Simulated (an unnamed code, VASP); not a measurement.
# LiC in two plane-wave programs

Aim: how closely do two programs agree when they are given the same cell, functional and k mesh?

Program: the unnamed code. Level of theory: plane waves, with VASP 6.6.1 beside it; single point at PBEsol. Results are calculated unless marked as measured.

## Step 1: The structure

Symmetry: Immm, No. 71, orthorhombic system. The conventional cell has a = 3.652 Å, b = 4.831 Å, c = 5.434 Å, α = 90.00°, β = 90.00°, γ = 90.00°. Nearest to C lie 1 C at 1.23 Å and 6 Li at 2.21 to 2.40 Å. Nearest to Li lie 6 C at 2.21 to 2.40 Å. Farther neighbours are not listed.

## Step 2: unnamed code: single point, PBEsol

The unnamed code runs on its default PAW (the set named soft_2) files.

A single point gives forces, pressure and levels at one fixed geometry, so differences don't come from the geometry; what else differs is listed under the comparison.

Input file input.yaml:

```yaml
crystal:
  lattice:
    - [-1.826, 2.4156, 2.7172]
    - [1.826, -2.4156, 2.7172]
    - [1.826, 2.4156, -2.7172]
  atoms:
    - { symbol: C, position: [0.8731, 0.0, 0.8731] }
    - { symbol: C, position: [0.1269, 0.0, 0.1269] }
    - { symbol: Li, position: [0.264, 0.764, 0.5] }
    - { symbol: Li, position: [0.736, 0.236, 0.5] }
hamiltonian:
  xc: pbesol
  pseudopotentials: { kind: paw }
kpoints:
  mp_grid: { grid: [8, 8, 8] }
scf:
  occupations: { method: gaussian, width: 0.05 }
  n_extra_bands: 5
output:
  forces: true
  stress: true
  eigenvalues: true
```

The run is started by

```
$ dft run input.yaml --threads 2 --pin off --max-ram 4608MiB --backend cpu --events-out ev --progress --plain --runs-dir out
```

Numbers of over 12 decimals in the logs are rounded to 6 here.

The program printed:

```text
scf.n_extra_bands = 5 over 7 filled bands (N_el = 14.0): the run solves 12 bands
Engine: dft, aarch64-unknown-linux-gnu
Pseudopotentials: kind: paw
Pseudopotential: C, paw, valence charge 4, recommended cutoff 420 eV (normal), C.paw
Pseudopotential: Li, paw, valence charge 3, recommended cutoff 420 eV (normal), Li.paw
Functional definition: PBEsol
  exchange = pbesol_x
  correlation = pbesol_c
Crystal: 4 atoms, lattice volume = 47.941 Å³
Basis set: ecut = 420 eV, 923 PW (Γ), exchange–correlation on 60×60×60 points (8 copies of the dense FFT grid, shifted against one another)
Bands: 12, of which v1, the nominal top of the filled ones, is band 7 counted from 1 (6 counted from 0)
Symmetry: 8 space group operations
Space group: Immm (ITA 71), of the structure as read, at distance tolerance 3.6e-5 Å
k-points: 95 of 512
Non-local potential: C, projectors of the file, l = 0: 2, l = 1: 2, l = 2: 1
Non-local potential: Li, projectors of the file, l = 0: 3, l = 1: 2, l = 2: 1
PAW form: soft (Blöchl's): semilocal exchange-correlation on the pseudo side does not see the compensation charge
PAW frozen core: C, regenerated for the run's functional, and the local potential with it (the file was generated under x = pbe(κ = 0.804, μ = 0.219515), c = pbe(β = 0.066725))
PAW one-centre angular grid: C, 110 points (default); XC on 64 Gauss nodes
PAW one-centre angular grid: Li, 110 points (default); XC on 64 Gauss nodes
Initial density: superposition of atomic densities (neutral atoms: chi_scale 0, normalization atom), corrected by the library's trained network
Initial wavefunctions: pseudopotential atomic-orbital guess
Functional: x = pbesol(κ = 0.804, μ = 0.123457), c = pbesol(β = 0.046)
SCF iter   1: F=—  HF=-899.063648 eV  |F-HF|=—  |Δ(HF+E_count)|=         —  Δρ=5.72e-3  dr2=2.01e-2  ethr=1.77e-3  ⟨swp⟩=5.1  Hψ=5960  notcnv=0
preconditioner: auto → none  [insulator: Δε(μ)=3.374 eV  Ē_g=11.719 eV  σ=0.050 eV  W_gap=1.00  n_scr=12 (ndim 8)  ℏωp=17.0 eV  f_vac=0.013  D(μ)=0.00/eV (n_scr^D=0)  ε∞_Penn≈3.1]
SCF iter   2: F=—  HF=-899.058735 eV  |F-HF|=—  |Δ(HF+E_count)|=   4.91e-3  Δρ=1.40e-3  dr2=6.71e-4  ethr=1.44e-4  ⟨swp⟩=2.6  Hψ=2655  notcnv=0  defer=88
SCF iter   3: F=—  HF=-899.058803 eV  |F-HF|=—  |Δ(HF+E_count)|=   6.75e-5  Δρ=5.21e-4  dr2=8.36e-5  ethr=4.79e-6  ⟨swp⟩=2.9  Hψ=1778  notcnv=0  defer=88
SCF iter   4: F=—  HF=-899.058894 eV  |F-HF|=—  |Δ(HF+E_count)|=   9.13e-5  Δρ=2.20e-4  dr2=1.59e-5  ethr=5.97e-7  ⟨swp⟩=2.5  Hψ=1691  notcnv=0  defer=88
SCF iter   5: F=—  HF=-899.058915 eV  |F-HF|=—  |Δ(HF+E_count)|=   2.14e-5  Δρ=4.42e-5  dr2=6.92e-7  ethr=1.13e-7  ⟨swp⟩=2.1  Hψ=1684  notcnv=0  defer=88
SCF iter   6: F=-899.058917 eV  HF=-899.058917 eV  |F-HF|=1.10e-8  |Δ(HF+E_count)|=   1.27e-6  Δρ=5.05e-6  dr2=9.73e-9  ethr=7.14e-10  ⟨swp⟩=8.0  Hψ=5387  notcnv=0
SCF 1 converged in 6 iterations: F = -899.058917 eV  dr2 = 9.73e-9
  greatest PAW one-centre occupation: 1.000 electrons in one spin orbital (limit 2), on the Li atom at site 3 (counted from 0), in its partial waves of l = 0
SCF converged after 6 iterations
Free energy (F): -899.058917 eV
Harris-Foulkes:  -899.058917 eV  (|F-HF|=1.10e-8)
Internal energy: -899.058917 eV  (E = F + TS)
E sigma→0 (E₀):  -899.058917 eV
Fermi energy:    2.603555 eV
--- Per-component energies (eV) ---
  E_band       = -195.704158
  E_kinetic    = 218.163364
  E_local      = -542.705728  (includes V_loc(G=0)·N_el)
  E_nonlocal   = -9.302956
  E_hartree    = 159.301700
  E_xc         = -115.135525
  E_vxc        = -144.083746  (∫ρ·V_xc dr)
  E_paw        = -229.487877  (= ΣΔE_a)
  E_vpaw       = -36.379813  (= ΣTr[D̂ρ^β])
  E_aug_tail   = 0.000047  (compensation charges beyond the density's cutoff)
  E_ewald      = -379.934143
  E_core_change = 0.042201  (= ΣΔE_core)
  E_smearing   = -0.000000  (= −TS)
  E_closure    = 0.000000  (closes the sum)
  Σ components = -899.058917   (vs F -899.058917, Δ=0.00e0)
--- Forces (eV/Å), atoms counted from 1 ---
  atom   1  C      0.00000000    -2.74029904    -0.00000000
  atom   2  C     -0.00000000     2.74029904     0.00000000
  atom   3  Li    -0.00000000    -0.00000000    -0.04047019
  atom   4  Li     0.00000000     0.00000000     0.04047019
  max |Σ_I F_I| component: 3.47e-18 eV/Å
--- Stress (GPa, compression-positive) ---
       -2.106188       0.000000       0.000000
        0.000000       9.133185      -0.000000
        0.000000      -0.000000      -2.410226
  P = ⅓ Tr σ = 1.5389 GPa (15.389 kbar)
--- Band table (eV; the first three rows and the last of 95) ---
  k-point 0: bands = [... 3 lower, -1.1740, -0.9864, 0.3457, 0.4831, 4.3228, 7.5845, 8.3838, 10.4351, ... 1 higher]
  k-point 1: bands = [... 3 lower, -1.6604, -0.5210, 0.1613, 0.3273, 4.6477, 7.0164, 8.6463, 10.2532, ... 1 higher]
  k-point 2: bands = [... 3 lower, -2.0673, -0.5779, -0.2152, 0.3997, 5.4046, 5.7541, 9.3087, 10.5815, ... 1 higher]
  k-point 94: bands = [... 3 lower, -2.8826, -1.3084, -0.3247, 0.0410, 7.8559, 8.7577, 8.8248, 10.0318, ... 1 higher]
```

Run time: 1.8 s. Hardware: 2 threads of Arm Neoverse V1, shared host; peak memory 0.38 GiB; 3.4 s of CPU time.

The run ends at a pressure of 1.54 GPa, with forces up to 2.7 eV/Å.

## Step 3: VASP: single point, PBEsol

The same cell, functional, mesh and smearing now go to VASP, with its own data sets and cutoff.

Lines of VASP's logs that name or quote its potential files are left out.

Input file INCAR:

```
SYSTEM = LiC
PREC = Accurate
ENCUT = 650
EDIFF = 1E-05
NELM = 100
ISMEAR = 0
SIGMA = 0.05
LREAL = .FALSE.
ALGO = Normal
GGA = PS
NBANDS = 13
LORBIT = 11
LWAVE = .FALSE.
LCHARG = .FALSE.
KPAR = 4
```

Input file POSCAR:

```
LiC
1.0
   -1.8260000000      2.4156000000      2.7172000000
    1.8260000000     -2.4156000000      2.7172000000
    1.8260000000      2.4156000000     -2.7172000000
C Li
2 2
Direct
    0.8731000000      0.0000000000      0.8731000000
    0.1269000000      0.0000000000      0.1269000000
    0.2640000000      0.7640000000      0.5000000000
    0.7360000000      0.2360000000      0.5000000000
```

Input file KPOINTS:

```
Automatic mesh
0
Gamma
8 8 8
0 0 0
```

The projector-augmented-wave data sets are C and Li_sv (PBE family, release 64).

The run is started by

```
$ mpirun -np 4 vasp_std
```

The program printed:

```text
[banner, memory and clock lines left out]
running    4 mpi-ranks, on    1 nodes
 distrk:  each k-point on    1 cores,    4 groups
 distr:  one band on    1 cores,    1 groups

 POSCAR found type information on POSCAR C Li
 POSCAR found :  2 types and       4 ions
|                                                                             |
|               ----> ADVICE to this user running VASP <----                  |
|                                                                             |
|     You enforced a specific xc type in the INCAR file but a different       |
|     [... a line on the potential file left out ...]
|     I HOPE YOU KNOW WHAT YOU ARE DOING!                                     |
|                                                                             |

 LDA part: xc-table for (Slater+PW92), standard interpolation
 POSCAR, INCAR and KPOINTS ok, starting setup
 FFT: planning ... GRIDC
 FFT: planning ... GRID_SOFT
 FFT: planning ... GRID
 WAVECAR not read
 entering main loop
       N       E                     dE             d eps       ncg     rms          rms(c)
DAV:   1     0.473866741760E+02    0.47387E+02   -0.68139E+03  2470   0.122E+03
DAV:   2    -0.175616417022E+02   -0.64948E+02   -0.61453E+02  3078   0.238E+02
DAV:   3    -0.254430548996E+02   -0.78814E+01   -0.78370E+01  4662   0.560E+01
DAV:   4    -0.256475025824E+02   -0.20445E+00   -0.20432E+00  3250   0.114E+01
DAV:   5    -0.256534819830E+02   -0.59794E-02   -0.59791E-02  3925   0.150E+00    0.834E+00
DAV:   6    -0.231195478017E+02    0.25339E+01   -0.34397E+00  2595   0.114E+01    0.375E+00
DAV:   7    -0.228885126614E+02    0.23104E+00   -0.11237E+00  3296   0.680E+00    0.174E+00
DAV:   8    -0.228976105035E+02   -0.90978E-02   -0.15046E-01  3119   0.256E+00    0.421E-01
DAV:   9    -0.228911002026E+02    0.65103E-02   -0.20692E-02  2961   0.876E-01    0.156E-01
DAV:  10    -0.228918045923E+02   -0.70439E-03   -0.17335E-03  3237   0.297E-01    0.385E-02
DAV:  11    -0.228918304520E+02   -0.25860E-04   -0.36873E-04  3259   0.129E-01    0.192E-02
DAV:  12    -0.228918323207E+02   -0.18687E-05   -0.21010E-05  3056   0.364E-02
   1 F= -.22891832E+02 E0= -.22891832E+02  d E =-.131861E-10
```

From OUTCAR (step 3):

```text
ion  position               nearest neighbor table
   1  0.873  0.000  0.873-   2 1.23   4 2.21   3 2.21
   2  0.127  0.000  0.127-   1 1.23   4 2.21   3 2.21
   3  0.264  0.764  0.500-   1 2.21   2 2.21   4 2.57
   4  0.736  0.236  0.500-   1 2.21   2 2.21   3 2.57

  LATTYP: Found a body centered orthorhombic cell.
 ALAT       =     3.6520000000
 B/A-ratio  =     1.3228915663
 C/A-ratio  =     1.4880613363

 Subroutine GETGRP returns: Found  8 space group operations
 (whereof  8 operations were pure point group operations)

The static configuration has the point symmetry D_2h.

 Found     95 irreducible k-points:

   k-points           NKPTS =     95   k-points in BZ     NKDIM =     95   number of bands    NBANDS=     13

   dimension x,y,z NGX =    36 NGY =   36 NGZ =   36
   dimension x,y,z NGXF=    72 NGYF=   72 NGZF=   72

   ENCUT  =  650.0 eV  47.77 Ry    6.91 a.u.   8.46  8.46  8.46*2*pi/ulx,y,z

   NELECT =      14.0000    total number of electrons

 k-points in reciprocal lattice and weights: Automatic mesh
   0.00000000  0.00000000  0.00000000       0.002
   0.12500000 -0.00000000  0.00000000       0.008
   0.25000000 -0.00000000  0.00000000       0.008
   0.37500000  0.00000000  0.00000000       0.008
   0.50000000 -0.00000000  0.00000000       0.004
  -0.00000000  0.12500000  0.00000000       0.008
   0.12500000  0.12500000  0.00000000       0.016
   0.25000000  0.12500000  0.00000000       0.016
   0.37500000  0.12500000  0.00000000       0.016
[...]
-0.37500000 -0.37500000  0.37500000       0.004
   0.50000000  0.50000000  0.50000000       0.002

 average (electrostatic) potential at core
       1 -52.1713       2 -52.1713       3 -62.2213       4 -62.2213

 E-fermi :  -0.0676

 k-point     1 :       0.0000    0.0000    0.0000
  band No.  band energies     occupation
    ...
      3     -12.5659      2.00000
      4      -2.3402      2.00000
      5      -2.1448      2.00000
      6      -0.8479      2.00000
      7      -0.7110      2.00000
      8       3.1422      0.00000
      9       6.3987      0.00000
     10       7.2115      0.00000
     11       9.2655      0.00000
     12       9.7888      0.00000
    ...

 k-point     2 :       0.1250   -0.0000    0.0000
  band No.  band energies     occupation
    ...
      3     -12.5435      2.00000
      4      -2.9176      2.00000
      5      -1.6928      2.00000
      6      -0.9099      2.00000
      7      -0.7639      2.00000
      8       3.4894      0.00000
      9       6.3598      0.00000
     10       7.3345      0.00000
     11       9.0075      0.00000
     12       9.8887      0.00000
    ...

 k-point     3 :       0.2500   -0.0000    0.0000
  band No.  band energies     occupation
    ...
      3     -12.4878      2.00000
      4      -3.5735      2.00000
      5      -1.3740      2.00000
      6      -0.9542      2.00000
      7      -0.8858      2.00000
      8       4.2727      0.00000
      9       6.2220      0.00000
     10       7.6702      0.00000
     11       8.5283      0.00000
     12      10.4039      0.00000
    ...

  Total       -0.7104358      2.9313433     -0.7871672      0.0000000      0.0000000      0.0000000
  in kB      -23.7425859     97.9647591    -26.3069313      0.0000000      0.0000000      0.0000000
  external PRESSURE =      15.9717473 kB  Pullay stress =       0.0000000 kB

  energy-cutoff  :      650.00
  volume of cell :       47.94
      direct lattice vectors                 reciprocal lattice vectors
    -1.826000000  2.415600000  2.717200000     0.000000000  0.206987912  0.184012955
     1.826000000 -2.415600000  2.717200000     0.273822563  0.000000000  0.184012955
     1.826000000  2.415600000 -2.717200000     0.273822563  0.206987912  0.000000000

 POSITION                                       TOTAL-FORCE (eV/Angst)
 -----------------------------------------------------------------------------------
      0.00000      4.21812      0.00000        -0.000000     -2.946708      0.000000
      0.00000      0.61308      0.00000         0.000000      2.946708     -0.000000
      1.82600      0.00000      1.43468        -0.000000      0.000000     -0.042516
      0.00000      2.41560      1.28252         0.000000     -0.000000      0.042516
 -----------------------------------------------------------------------------------
    total drift:                               -0.000000      0.000000      0.000000

  FREE ENERGIE OF THE ION-ELECTRON SYSTEM (eV)
  ---------------------------------------------------
  free  energy   TOTEN  =       -22.8918323207 eV

  energy  without entropy=      -22.8918323207  energy(sigma->0) =      -22.89183232

 total charge
# of ion       s       p       d       tot
------------------------------------------
    1        0.932   1.634   0.000   2.566
    2        0.932   1.634   0.000   2.566
    3        2.020   0.059   0.000   2.079
    4        2.020   0.059   0.000   2.079
--------------------------------------------------
tot          5.904   3.386   0.000   9.290

[... 3 further parts left out ...]
```

The run ends at a pressure of 1.60 GPa, with forces up to 2.9 eV/Å.

## Step 4: Side by side

Known differences besides the PAW data sets themselves: the cutoff is 420 eV in the unnamed code and 650 eV in VASP; the unnamed code makes its cores anew for this functional, VASP keeps those of its PBE data sets; VASP leaves aspherical gradient terms in its spheres out (LASPH is not set), the unnamed code keeps them. Total energies have different zeros and are not compared.

Both answers:

```
              quantity  unnamed  VASP  difference
        pressure (GPa)    1.54   1.60       -0.06
gap on the k mesh (eV)   3.439  3.409      +0.030
```

Forces (eV/Å; atoms numbered as in POSCAR):

```
atom       unnamed x, y, z          VASP x, y, z
  C1  0.000, -2.740, 0.000  0.000, -2.947, 0.000
  C2   0.000, 2.740, 0.000   0.000, 2.947, 0.000
 Li3  0.000, 0.000, -0.040  0.000, 0.000, -0.043
 Li4   0.000, 0.000, 0.040   0.000, 0.000, 0.043
```

The forces differ by 84 meV/Å r.m.s., which is 7.0 % of the r.m.s. force of 1.20 eV/Å (both taken over all components). The unnamed code's pressure holds a Pulay correction of 0.22 GPa; VASP's holds none.

## Step 5: What moves the difference

The difference is large enough to ask for its cause, so further runs change the set-up of one program at a time, as the table lists.

```
                                                           run  r.m.s. force difference (% of the r.m.s. force)
                                                      as above                                              7.0
cores kept as stored, as VASP does, whose cores stay as stored                                              6.2
                      unnamed's larger PAW set (cutoff 800 eV)                                              7.3
                   norm-conserving potentials (cutoff 1116 eV)                                             0.50
```

Wall times of the further runs, in the table's order: the unnamed code 1.9 s, the unnamed code 6.4 s and the unnamed code 6.7 s, on 2 threads of Arm Neoverse V1, shared host.

## Step 6: Outcome

| Quantity | Value |
| --- | --- |
| r.m.s. force difference (single point, PBEsol) | 7.0 % of the r.m.s. force |

The r.m.s. force difference is 7.0 % of the r.m.s. force (single point, PBEsol), beyond the 3 % picked in this series as the mark of a large difference. For single point, PBEsol: with norm-conserving potentials (cutoff 1116 eV) the r.m.s. force difference shrinks in size, from 7.0 to 0.50 % of the r.m.s. force. Differences of this kind measure data sets and numerical settings, not the functional's error against experiment.

[Lines on the potential files, build, host, timing and source positions are cut from VASP's logs without a mark.]

[Logs are printed without paths, hosts, clocks, repeated set-up lines and the standing remarks that a program may print on its own settings, such as how far it seeks lower states.]

[Hosts, paths, dates, database ids (printed as entryN), source tags and the programs' standing remarks are cut or masked in the printed files.]
